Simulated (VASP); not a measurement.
# Cr2HgS4: magnetic orders, part 2 of 3

Is Cr2HgS4 a ferromagnet or an antiferromagnet at this level? The start is a computed cell from the Materials Project.

VASP 6.6.1, plane waves and PAW; the level of theory is named at each step.

Still holding for the runs below: The magnetic state follows from one typed start and may not be the lowest.

So far: Starting point; Magnetic order, start order ferro.

### 2. Magnetic order, start order ferro (continued)

Level of this step: PBE, DFT+U (Cr d 3.5 eV), spin-polarised, from parallel moments; plane waves and PAW (Cr_pv, Hg, S) (VASP).

Force by atom:

```
atom  x (eV/Å)  y (eV/Å)  z (eV/Å)   size
 Cr1     0.000     0.000     0.000  0.000
 Cr2     0.000     0.000     0.000  0.000
 Cr3     0.000     0.000     0.000  0.000
 Cr4     0.000     0.000     0.000  0.000
 Hg5     0.000     0.000     0.000  0.000
 Hg6     0.000     0.000     0.000  0.000
  S7     0.099    -0.099     0.099  0.172
  S8    -0.099    -0.099     0.099  0.172
  S9     0.099     0.099     0.099  0.172
 S10     0.099    -0.099    -0.099  0.172
 S11    -0.099    -0.099    -0.099  0.172
 S12    -0.099     0.099     0.099  0.172
 S13    -0.099     0.099    -0.099  0.172
 S14     0.099     0.099    -0.099  0.172
```

Spin density in the ac plane at fractional y = 0.327, with atoms of S within 0.2 Å of it.

Values in e/Å³, 11 rows by 16 columns, each cell a mean:
```
 0.002  0.023  0.023  0.003 -0.024 -0.022 -0.017 -0.026  0.000  0.023  0.024  0.006 -0.022 -0.035 -0.022 -0.023
-0.040 -0.009  0.003  0.002 -0.008 -0.019 -0.016 -0.020 -0.014 -0.001  0.004  0.000 -0.020 -0.046 -0.017 -0.039
-0.020 -0.012 -0.004 -0.001 -0.001 -0.003 -0.002 -0.001 -0.003 -0.002 -0.001 -0.001 -0.005 -0.015 -0.021 -0.018
 0.025  0.017  0.007  0.001 -0.001  0.000  0.001  0.002  0.002  0.001  0.000  0.000 -0.001  0.001  0.009  0.020
 0.059  0.060  0.028  0.005 -0.004 -0.003  0.000  0.002  0.003  0.003  0.002  0.000 -0.003 -0.004  0.005  0.027
 0.020  0.042  0.030  0.001 -0.020 -0.022 -0.007  0.000  0.002  0.002  0.002  0.001 -0.002 -0.015 -0.023 -0.010
-0.030 -0.003  0.007 -0.006 -0.033 -0.024 -0.013 -0.012 -0.003  0.000  0.001  0.000 -0.003 -0.014 -0.018 -0.022
-0.045 -0.026 -0.005 -0.003 -0.019 -0.040 -0.030 -0.029 -0.015 -0.004 -0.001 -0.001 -0.002 -0.011 -0.024 -0.027
-0.006 -0.007 -0.003  0.001 -0.001 -0.007 -0.010 -0.005  0.002  0.004  0.001 -0.001 -0.001  0.001  0.001 -0.001
 0.045  0.035  0.012 -0.004 -0.011 -0.009  0.004  0.025  0.045  0.039  0.017  0.001 -0.007 -0.003  0.010  0.029
 0.049  0.064  0.033 -0.003 -0.033 -0.043 -0.025  0.008  0.045  0.065  0.036  0.006 -0.022 -0.037 -0.016  0.014
```
Columns run along a (7.3 Å), rows up along c (7.3 Å). Atoms in or near the plane, at fractional coordinates: S at (0.89, 0.89), S at (0.36, 0.92), S at (0.36, 0.36), S at (0.92, 0.36).

Valence density in the ac plane at fractional y = 0.327, with atoms of S within 0.2 Å of it. It is the smooth field of the valence electrons, not physical close to the nuclei.

Ten even steps from '0' (0.0 e/Å³) to '9' (1.1 e/Å³), each cell a mean:
```
21014984983101389897
51002694695100269339
72000268995200138638
73100025774100014899
62100001332100001368
32000000121100000123
11000000122110000001
11000000123321000000
11111211124531111211
11123554223432124553
41124898632222237998
83114996862111137969
95212683684100015844
96211378995100002698
85210136985200000269
53210012443100000024
22111111122100000001
11112222111100011000
11123565311111223211
11125899841111367752
```
Columns run along a (7.3 Å), rows up along c (7.3 Å). Atoms in or near the plane, at fractional coordinates: S at (0.89, 0.89), S at (0.36, 0.92), S at (0.36, 0.36), S at (0.92, 0.36).

The largest moment at the end is 3.14 μB, and the moments of the cell sum to 11.99 μB.

### 3. Magnetic order, start order antiferro

This step: PBE, DFT+U (Cr d 3.5 eV), spin-polarised, from moments of both signs; plane waves and PAW (Cr_pv, Hg, S) (VASP 6.6.1).

Input file INCAR:

```
SYSTEM = Cr2HgS4
PREC = Normal
ENCUT = 350
EDIFF = 1E-06
NELM = 150
ISMEAR = -1
SIGMA = 0.1
LREAL = .FALSE.
ALGO = Normal
GGA = PE
NBANDS = 77
ISPIN = 2
MAGMOM = 3 3 -3 -3 0 0 0 0 0 0 0 0 0 0
LDAU = .TRUE.
LDAUTYPE = 2
LDAUL = 2 -1 -1
LDAUU = 3.5 0 0
LDAUJ = 0 0 0
LDAUPRINT = 1
LASPH = .TRUE.
LMAXMIX = 4
LORBIT = 11
LWAVE = .FALSE.
LCHARG = .TRUE.
KPAR = 4
AMIX = 0.2
BMIX = 1E-04
AMIX_MAG = 0.8
BMIX_MAG = 1E-04
```

Input file POSCAR:

```
Cr2HgS4
1.0
    0.0000000000      5.1502455600      5.1502455600
    5.1502455600      0.0000000000      5.1502455600
    5.1502455600      5.1502455600      0.0000000000
Cr Hg S
4 2 8
Direct
    0.1250000000      0.1250000000      0.1250000000
    0.6250000000      0.1250000000      0.1250000000
    0.1250000000      0.1250000000      0.6250000000
    0.1250000000      0.6250000000      0.1250000000
    0.5000000000      0.5000000000      0.5000000000
    0.7500000000      0.7500000000      0.7500000000
    0.8909255100      0.3272234700      0.8909255100
    0.3590744900      0.3590744900      0.9227765300
    0.3590744900      0.3590744900      0.3590744900
    0.9227765300      0.3590744900      0.3590744900
    0.8909255100      0.8909255100      0.8909255100
    0.3272234700      0.8909255100      0.8909255100
    0.3590744900      0.9227765300      0.3590744900
    0.8909255100      0.8909255100      0.3272234700
```

Input file KPOINTS:

```
Automatic mesh
0
Gamma
6 6 6
0 0 0
```

PAW data sets: Cr_pv, Hg and S (PBE family, release 64).

The run is started by

```
$ mpirun -np 4 vasp_std
```

Log:

```text
[... set-up lines as in an earlier step ...]
 entering main loop
       N       E                     dE             d eps       ncg     rms          rms(c)
DAV:   1     0.101343577257E+04    0.10134E+04   -0.49688E+04 10616   0.114E+03
DAV:   2     0.293690155050E+02   -0.98407E+03   -0.93579E+03 10012   0.353E+02
DAV:   3    -0.711557142917E+02   -0.10052E+03   -0.97982E+02 11592   0.111E+02
DAV:   4    -0.747025772537E+02   -0.35469E+01   -0.35273E+01 11080   0.203E+01
DAV:   5    -0.747941693086E+02   -0.91592E-01   -0.91547E-01 12078   0.346E+00    0.323E+01
DAV:   6    -0.701421859847E+02    0.46520E+01   -0.36484E+01 11982   0.313E+01    0.213E+01
DAV:   7    -0.704886718871E+02   -0.34649E+00   -0.55042E+00 10961   0.123E+01    0.183E+01
DAV:   8    -0.706058853128E+02   -0.11721E+00   -0.20486E+00 11156   0.656E+00    0.131E+01
DAV:   9    -0.707079764624E+02   -0.10209E+00   -0.56338E-01 10362   0.433E+00    0.374E+00
DAV:  10    -0.707220345531E+02   -0.14058E-01   -0.34607E-02 10544   0.135E+00    0.140E+00
DAV:  11    -0.707244483855E+02   -0.24138E-02   -0.12260E-02 10920   0.593E-01    0.700E-01
DAV:  12    -0.707247118510E+02   -0.26347E-03   -0.57117E-03 11128   0.329E-01    0.350E-01
DAV:  13    -0.707252786132E+02   -0.56676E-03   -0.20676E-03 11104   0.269E-01    0.197E-01
DAV:  14    -0.707252893689E+02   -0.10756E-04   -0.34457E-04 10816   0.115E-01    0.132E-01
DAV:  15    -0.707253380361E+02   -0.48667E-04   -0.12875E-04 12064   0.432E-02    0.441E-02
DAV:  16    -0.707253519395E+02   -0.13903E-04   -0.32054E-05 12632   0.348E-02    0.151E-02
DAV:  17    -0.707253530325E+02   -0.10931E-05   -0.68026E-06  9336   0.112E-02    0.104E-02
DAV:  18    -0.707253531047E+02   -0.72207E-07   -0.98008E-07  6232   0.623E-03
   1 F= -.70725353E+02 E0= -.70724824E+02  d E =-.105847E-02  mag=    -0.0000
```

The job ended after 2.5 min (4 MPI ranks of Intel Xeon 6975P-C (Granite Rapids), shared host; peak memory 2.3 GiB; 9.7 min of CPU time).

From OUTCAR (step 3):

```text
 Found     30 irreducible k-points:

   k-points           NKPTS =     30   k-points in BZ     NKDIM =     30   number of bands    NBANDS=     77

   NELECT =     120.0000    total number of electrons

atom =   1  type =  1  l = 2

 onsite density matrix

spin component  1

  0.9145 -0.0037  0.0088 -0.0039 -0.0016
 -0.0037  0.9116 -0.0026 -0.0037  0.0046
  0.0088 -0.0026  0.3837 -0.0030 -0.0078
 -0.0039 -0.0037 -0.0030  0.9145 -0.0084
 -0.0016  0.0046 -0.0078 -0.0084  0.3927

spin component  2

  0.0283  0.0017 -0.0056  0.0019 -0.0002
  0.0017  0.0317  0.0025  0.0017 -0.0044
 -0.0056  0.0025  0.2099  0.0029  0.0041
  0.0019  0.0017  0.0029  0.0283  0.0047
 -0.0002 -0.0044  0.0041  0.0047  0.2052

 occupancies and eigenvectors

  o =  0.0261  v =  0.0000  0.0000  0.0000  0.0000  0.0000 -0.7066  0.0000 -0.0322  0.7066 -0.0186      0.0000  0.0000  0.0000  0.0000  0.0000  0.0000  0.0000  0.0000  0.0000  0.0000
  o =  0.0283  v =  0.0000  0.0000  0.0000  0.0000  0.0000  0.5647 -0.6009  0.0173  0.5647 -0.0299      0.0000  0.0000  0.0000  0.0000  0.0000  0.0000  0.0000  0.0000  0.0000  0.0000
  o =  0.0335  v =  0.0000  0.0000  0.0000  0.0000  0.0000 -0.4253 -0.7988  0.0053 -0.4253 -0.0091      0.0000  0.0000  0.0000  0.0000  0.0000  0.0000  0.0000  0.0000  0.0000  0.0000
  o =  0.2031  v =  0.0000  0.0000  0.0000  0.0000  0.0000 -0.0150  0.0292  0.4997 -0.0150 -0.8655      0.0000  0.0000  0.0000  0.0000  0.0000  0.0000  0.0000  0.0000  0.0000  0.0000
  o =  0.2125  v =  0.0000  0.0000  0.0000  0.0000  0.0000  0.0263  0.0000 -0.8654 -0.0263 -0.4997      0.0000  0.0000  0.0000  0.0000  0.0000  0.0000  0.0000  0.0000  0.0000  0.0000
  o =  0.3790  v =  0.0127 -0.0000 -0.8659 -0.0127 -0.4999  0.0000  0.0000  0.0000  0.0000  0.0000      0.0000  0.0000  0.0000  0.0000  0.0000  0.0000  0.0000  0.0000  0.0000  0.0000
  o =  0.3970  v = -0.0112  0.0101  0.4999 -0.0112 -0.8659  0.0000  0.0000  0.0000  0.0000  0.0000      0.0000  0.0000  0.0000  0.0000  0.0000  0.0000  0.0000  0.0000  0.0000  0.0000
  o =  0.9059  v = -0.5209 -0.6763 -0.0024 -0.5209  0.0042  0.0000  0.0000  0.0000  0.0000  0.0000      0.0000  0.0000  0.0000  0.0000  0.0000  0.0000  0.0000  0.0000  0.0000  0.0000
  o =  0.9165  v =  0.4781 -0.7365  0.0091  0.4781 -0.0157  0.0000  0.0000  0.0000  0.0000  0.0000      0.0000  0.0000  0.0000  0.0000  0.0000  0.0000  0.0000  0.0000  0.0000  0.0000
  o =  0.9185  v = -0.7070  0.0000 -0.0155  0.7070 -0.0090  0.0000  0.0000  0.0000  0.0000  0.0000      0.0000  0.0000  0.0000  0.0000  0.0000  0.0000  0.0000  0.0000  0.0000  0.0000

atom =   2  type =  1  l = 2

 onsite density matrix

spin component  1

  0.9145  0.0037 -0.0088 -0.0039  0.0016
  0.0037  0.9116 -0.0026  0.0037  0.0046
 -0.0088 -0.0026  0.3837  0.0030 -0.0078
 -0.0039  0.0037  0.0030  0.9145  0.0084
  0.0016  0.0046 -0.0078  0.0084  0.3927

spin component  2

  0.0283 -0.0017  0.0056  0.0019  0.0002
 -0.0017  0.0317  0.0025 -0.0017 -0.0044
  0.0056  0.0025  0.2099 -0.0029  0.0041
  0.0019 -0.0017 -0.0029  0.0283 -0.0047
  0.0002 -0.0044  0.0041 -0.0047  0.2052

 occupancies and eigenvectors

  o =  0.0261  v =  0.0000  0.0000  0.0000  0.0000  0.0000  0.7066 -0.0000 -0.0322 -0.7066 -0.0186      0.0000  0.0000  0.0000  0.0000  0.0000  0.0000  0.0000  0.0000  0.0000  0.0000
  o =  0.0283  v =  0.0000  0.0000  0.0000  0.0000  0.0000 -0.5647 -0.6009  0.0173 -0.5647 -0.0299      0.0000  0.0000  0.0000  0.0000  0.0000  0.0000  0.0000  0.0000  0.0000  0.0000
  o =  0.0335  v =  0.0000  0.0000  0.0000  0.0000  0.0000  0.4253 -0.7988  0.0053  0.4253 -0.0091      0.0000  0.0000  0.0000  0.0000  0.0000  0.0000  0.0000  0.0000  0.0000  0.0000
  o =  0.2031  v =  0.0000  0.0000  0.0000  0.0000  0.0000  0.0150  0.0292  0.4997  0.0150 -0.8655      0.0000  0.0000  0.0000  0.0000  0.0000  0.0000  0.0000  0.0000  0.0000  0.0000
  o =  0.2125  v =  0.0000  0.0000  0.0000  0.0000  0.0000 -0.0263  0.0000 -0.8654  0.0263 -0.4997      0.0000  0.0000  0.0000  0.0000  0.0000  0.0000  0.0000  0.0000  0.0000  0.0000
  o =  0.3790  v =  0.0127 -0.0000  0.8659 -0.0127  0.4999  0.0000  0.0000  0.0000  0.0000  0.0000      0.0000  0.0000  0.0000  0.0000  0.0000  0.0000  0.0000  0.0000  0.0000  0.0000
  o =  0.3970  v = -0.0112 -0.0101 -0.4999 -0.0112  0.8659  0.0000  0.0000  0.0000  0.0000  0.0000      0.0000  0.0000  0.0000  0.0000  0.0000  0.0000  0.0000  0.0000  0.0000  0.0000
  o =  0.9059  v = -0.5209  0.6763  0.0024 -0.5209 -0.0042  0.0000  0.0000  0.0000  0.0000  0.0000      0.0000  0.0000  0.0000  0.0000  0.0000  0.0000  0.0000  0.0000  0.0000  0.0000
  o =  0.9165  v = -0.4781 -0.7365  0.0091 -0.4781 -0.0157  0.0000  0.0000  0.0000  0.0000  0.0000      0.0000  0.0000  0.0000  0.0000  0.0000  0.0000  0.0000  0.0000  0.0000  0.0000
  o =  0.9185  v = -0.7070  0.0000  0.0155  0.7070  0.0090  0.0000  0.0000  0.0000  0.0000  0.0000      0.0000  0.0000  0.0000  0.0000  0.0000  0.0000  0.0000  0.0000  0.0000  0.0000

atom =   3  type =  1  l = 2

 onsite density matrix

spin component  1

  0.0283 -0.0017 -0.0056 -0.0019 -0.0002
 -0.0017  0.0317 -0.0025  0.0017  0.0044
 -0.0056 -0.0025  0.2099 -0.0029  0.0041
 -0.0019  0.0017 -0.0029  0.0283 -0.0047
 -0.0002  0.0044  0.0041 -0.0047  0.2052

spin component  2

  0.9145  0.0037  0.0088  0.0039 -0.0016
  0.0037  0.9116  0.0026 -0.0037 -0.0046
  0.0088  0.0026  0.3837  0.0030 -0.0078
[...]
o =  0.3790  v =  0.0000  0.0000  0.0000  0.0000  0.0000  0.0127  0.0000  0.8659  0.0127  0.4999      0.0000  0.0000  0.0000  0.0000  0.0000  0.0000  0.0000  0.0000  0.0000  0.0000
  o =  0.3970  v =  0.0000  0.0000  0.0000  0.0000  0.0000 -0.0112  0.0101 -0.4999  0.0112  0.8659      0.0000  0.0000  0.0000  0.0000  0.0000  0.0000  0.0000  0.0000  0.0000  0.0000
  o =  0.9059  v =  0.0000  0.0000  0.0000  0.0000  0.0000 -0.5209 -0.6763  0.0024  0.5209 -0.0042      0.0000  0.0000  0.0000  0.0000  0.0000  0.0000  0.0000  0.0000  0.0000  0.0000
  o =  0.9165  v =  0.0000  0.0000  0.0000  0.0000  0.0000 -0.4781  0.7365  0.0091  0.4781 -0.0157      0.0000  0.0000  0.0000  0.0000  0.0000  0.0000  0.0000  0.0000  0.0000  0.0000
  o =  0.9185  v =  0.0000  0.0000  0.0000  0.0000  0.0000 -0.7070  0.0000  0.0155 -0.7070  0.0090      0.0000  0.0000  0.0000  0.0000  0.0000  0.0000  0.0000  0.0000  0.0000  0.0000

 E-fermi :   5.0037

 spin component 1
 k-point     1 :       0.0000    0.0000    0.0000
  band No.  band energies     occupation
    ...
     56       3.0433      1.00000
     57       3.3767      1.00000
     58       4.4102      0.99736
     59       4.4142      0.99725
     60       4.4204      0.99708
     61       5.5961      0.00267
     62       6.0938      0.00002
     63       6.3790      0.00000
     64       6.5377      0.00000
     65       6.5763      0.00000
    ...

 k-point     2 :       0.1667    0.0000    0.0000
  band No.  band energies     occupation
    ...
     56       3.0366      1.00000
     57       3.2549      1.00000
     58       3.8409      0.99999
     59       4.3637      0.99834
     60       4.3723      0.99819
     61       5.9744      0.00006
     62       6.2496      0.00000
     63       6.3125      0.00000
     64       6.5110      0.00000
     65       6.6445      0.00000
    ...

 k-point     3 :       0.3333    0.0000    0.0000
  band No.  band energies     occupation
    ...
     56       3.0205      1.00000
     57       3.2273      1.00000
     58       3.4523      1.00000
     59       4.1650      0.99977
     60       4.2065      0.99965
     61       6.0764      0.00002
     62       6.1878      0.00001
     63       6.4745      0.00000
     64       6.4967      0.00000
     65       6.8220      0.00000
    ...

 k-point     4 :       0.5000    0.0000    0.0000
  band No.  band energies     occupation
    ...
     56       3.0592      1.00000
     57       3.4717      1.00000
     58       3.7437      1.00000
     59       3.9527      0.99997
     60       3.9547      0.99997
     61       6.0947      0.00002
     62       6.1341      0.00001
     63       6.4177      0.00000
     64       6.4638      0.00000
     65       6.9545      0.00000
    ...

  Total        6.3169041      5.9258362      5.9258362      0.0000000      0.0000000      0.0000000
  in kB       37.0425659     34.7493286     34.7493286      0.0000000      0.0000000      0.0000000
  external PRESSURE =      35.5137410 kB  Pullay stress =       0.0000000 kB

 POSITION                                       TOTAL-FORCE (eV/Angst)
 -----------------------------------------------------------------------------------
      1.28756      1.28756      1.28756        -0.000000     -0.000000      0.000000
      1.28756      3.86268      3.86268        -0.000000      0.000000      0.000000
      3.86268      3.86268      1.28756        -0.000000     -0.000000      0.000000
      3.86268      1.28756      3.86268        -0.000000     -0.000000      0.000000
      5.15025      5.15025      5.15025        -0.000000      0.000000      0.000000
      7.72537      7.72537      7.72537        -0.000000     -0.000000      0.000000
      6.27377      9.17697      6.27377         0.156400     -0.127646      0.127646
      6.60185      6.60185      3.69864        -0.156400     -0.127646      0.127646
      3.69864      3.69864      3.69864         0.156400      0.127646      0.127646
      3.69864      6.60185      6.60185         0.156400     -0.127646     -0.127646
      9.17697      9.17697      9.17697        -0.156400     -0.127646     -0.127646
      9.17697      6.27377      6.27377        -0.156400      0.127646      0.127646
      6.60185      3.69864      6.60185        -0.156400      0.127646     -0.127646
      6.27377      6.27377      9.17697         0.156400      0.127646     -0.127646
 -----------------------------------------------------------------------------------
    total drift:                                0.000000     -0.000000      0.000000

  FREE ENERGIE OF THE ION-ELECTRON SYSTEM (eV)
  ---------------------------------------------------
  free  energy   TOTEN  =       -70.7253531047 eV

  energy  without entropy=      -70.7242946375  energy(sigma->0) =      -70.72482387

 total charge
# of ion       s       p       d       tot
------------------------------------------
    1        0.285   6.280   3.996  10.561
    2        0.285   6.280   3.996  10.561
    3        0.285   6.280   3.996  10.561
    4        0.285   6.280   3.996  10.561
    5        0.679   0.442   9.388  10.509
    6        0.679   0.442   9.388  10.509
    7        1.329   2.416   0.000   3.745
    8        1.329   2.416   0.000   3.745
    9        1.329   2.416   0.000   3.745
   10        1.329   2.416   0.000   3.745
   11        1.329   2.416   0.000   3.745
   12        1.329   2.416   0.000   3.745
   13        1.329   2.416   0.000   3.745
   14        1.329   2.416   0.000   3.745
--------------------------------------------------
tot         13.131  45.334  34.759  93.224

 magnetization (x)
# of ion       s       p       d       tot
------------------------------------------
    1        0.027   0.031   3.005   3.064
    2        0.027   0.031   3.005   3.064
    3       -0.027  -0.031  -3.005  -3.064
    4       -0.027  -0.031  -3.005  -3.064
    5        0.000   0.000   0.000   0.000
    6        0.000   0.000   0.000   0.000
    7       -0.003  -0.035   0.000  -0.038
    8       -0.003  -0.035   0.000  -0.038
    9        0.003   0.035   0.000   0.038
   10        0.003   0.035   0.000   0.038
   11        0.003   0.035   0.000   0.038
   12        0.003   0.035   0.000   0.038
   13       -0.003  -0.035   0.000  -0.038
   14       -0.003  -0.035   0.000  -0.038
--------------------------------------------------
tot          0.000   0.000  -0.000  -0.000

[... 7 parts as in an earlier step ...]

[... 8 further parts left out ...]
```

This step gave:

| Quantity | Value |
| --- | --- |
| free energy (TOTEN) | -70.7254 eV |
| energy at zero smearing | -70.7248 eV |
| Fermi energy | 5.004 eV |
| gap on the k-mesh | 1.112 eV |
| least direct gap on the k-mesh | 1.176 eV |

Spin moment in the PAW sphere by atom:

```
atom  spin moment in the PAW sphere (μB)
 Cr1                                3.06
 Cr2                                3.06
 Cr3                               -3.06
 Cr4                               -3.06
 Hg5                                0.00
 Hg6                                0.00
  S7                               -0.04
  S8                               -0.04
  S9                                0.04
 S10                                0.04
 S11                                0.04
 S12                                0.04
 S13                               -0.04
 S14                               -0.04
```

Force by atom:

```
atom  x (eV/Å)  y (eV/Å)  z (eV/Å)   size
 Cr1     0.000     0.000     0.000  0.000
 Cr2     0.000     0.000     0.000  0.000
 Cr3     0.000     0.000     0.000  0.000
 Cr4     0.000     0.000     0.000  0.000
 Hg5     0.000     0.000     0.000  0.000
 Hg6     0.000     0.000     0.000  0.000
  S7     0.156    -0.128     0.128  0.239
  S8    -0.156    -0.128     0.128  0.239
  S9     0.156     0.128     0.128  0.239
 S10     0.156    -0.128    -0.128  0.239
 S11    -0.156    -0.128    -0.128  0.239
 S12    -0.156     0.128     0.128  0.239
 S13    -0.156     0.128    -0.128  0.239
 S14     0.156     0.128    -0.128  0.239
```

Spin density in the ac plane at fractional y = 0.327, with atoms of S within 0.2 Å of it.

Values in e/Å³, 11 rows by 16 columns, each cell a mean:
```
-0.006  0.019  0.020 -0.004 -0.036 -0.031 -0.022 -0.038 -0.008  0.019  0.020 -0.001 -0.031 -0.026 -0.017 -0.034
-0.023 -0.007  0.003  0.000 -0.012 -0.015  0.016  0.000 -0.015 -0.004  0.003 -0.001 -0.018 -0.026  0.019  0.001
 0.012 -0.003 -0.002 -0.001 -0.001 -0.001  0.006  0.012  0.004 -0.001 -0.001 -0.001 -0.003 -0.003  0.016  0.036
-0.019 -0.016 -0.008 -0.002  0.000  0.000  0.001  0.002  0.002  0.001  0.000  0.000 -0.001 -0.004 -0.009 -0.015
-0.058 -0.059 -0.028 -0.007  0.001  0.002  0.001  0.000 -0.001 -0.001  0.000  0.001  0.002  0.001 -0.007 -0.026
-0.017 -0.040 -0.028  0.000  0.019  0.022  0.014  0.004  0.000 -0.001 -0.001  0.001  0.007  0.018  0.021  0.011
 0.036  0.008 -0.003  0.012  0.041  0.031  0.011  0.004  0.001  0.000  0.000  0.001  0.003  0.010  0.014  0.026
-0.006  0.012  0.004  0.003  0.014  0.006 -0.042 -0.044 -0.014 -0.002  0.000  0.000 -0.001 -0.007 -0.033 -0.049
-0.011  0.000  0.001 -0.003 -0.003  0.000 -0.007 -0.014 -0.004  0.003  0.002  0.000  0.000  0.001 -0.001 -0.010
 0.043  0.034  0.014  0.002 -0.002  0.000  0.008  0.025  0.042  0.037  0.017  0.005  0.001  0.003  0.012  0.028
 0.047  0.062  0.031  0.001 -0.013 -0.013 -0.011  0.008  0.043  0.063  0.034  0.007 -0.005 -0.006 -0.003  0.013
```
Columns run along a (7.3 Å), rows up along c (7.3 Å). Atoms in or near the plane, at fractional coordinates: S at (0.89, 0.89), S at (0.36, 0.92), S at (0.36, 0.36), S at (0.92, 0.36).

[end of part 2 of 3]

[Lines on the potential files, build, host, timing and source positions are cut from VASP's logs without a mark.]

[Logs are printed without paths, hosts, clocks, repeated set-up lines and the standing remarks that a program may print on its own settings, such as how far it seeks lower states.]

[Hosts, paths, dates, database ids (printed as entryN), source tags and the programs' standing remarks are cut or masked in the printed files.]

[Runs that stopped without an error message from VASP are left out.]

[In band tables of VASP the shares of atoms and orbitals are scaled to a sum of 1 inside the atoms' spheres.]
